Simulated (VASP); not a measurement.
A run of VASP 6.6.1 is set up as follows.

The input INCAR:

```
PREC = Accurate
ENCUT = 520
EDIFF = 1E-6
ISMEAR = -1
SIGMA = 0.02
LREAL = False
LASPH = True
NELM = 80
ALGO = Normal
ISIF = 2
LWAVE = False
LCHARG = True
GGA = PE
IVDW = 12
LELF = True
LVHAR = True
NBANDS = 16
```

The input KPOINTS:

```
Automatic mesh
0
Gamma
  6 6 6
```

POSCAR

```
ZnSe
1.0
    0.0000000000      2.8338000000      2.8338000000
    2.8338000000      0.0000000000      2.8338000000
    2.8338000000      2.8338000000      0.0000000000
Zn Se
1 1
Direct
    0.0000000000      0.0000000000      0.0000000000
    0.2500000000      0.2500000000      0.2500000000
```

Potentials or basis: VASP PAW PBE potentials, release 64 (Zn, Se).

Run with:

```bash
$ cat potpaw_PBE.64/Zn/POTCAR potpaw_PBE.64/Se/POTCAR > POTCAR
$ mpirun -np 1 vasp_std > vasp.out
```

(1) What does it give for the dispersion energy per atom?

(2) Estimate the band gap on the k mesh.

(3) What does it give for the pressure?

Answers

(1) -0.322 eV.

(2) 1.29 eV, direct.

(3) -0.1 GPa.

Caveat: three body term missing.

**Measured values to compare with.**

From “Alloy Disordering Effects on the Thermal Conductivity and Energy Gap Temperature Dependence of Cd1−xZnxSe Ternary Crystals Grown by the Bridgman Method”, 2023, pmc:10253836, for a bulk crystal of ZnSe at 300 K: band gap 2.695 ± 0.003 eV (an exciton energy, a little under the gap).

A measured gap of ZnSe is 2.695 eV (an exciton energy, a little under the gap; 300 K; “Alloy Disordering Effects on the Thermal Conductivity and Energy Gap Temperature Dependence of Cd1−xZnxSe Ternary Crystals Grown by the Bridgman Method”, 2023, pmc:10253836); the calculated 1.29 eV misses it by -1.41 eV. So large a miss can be the level of theory's own, or it may mean another phase, state or a wrong row. Spin-orbit coupling on Se is left out. The value is that of PBE+D3(BJ), without temperature or zero-point motion. Semilocal functionals fall short of measured gaps as a rule.

Run time: the PBE+D3(BJ) single point behind this (2 atoms in its input) took 14 s on one MPI rank of Intel Xeon Platinum 8375C (Ice Lake). The host was shared, so the time is rough.
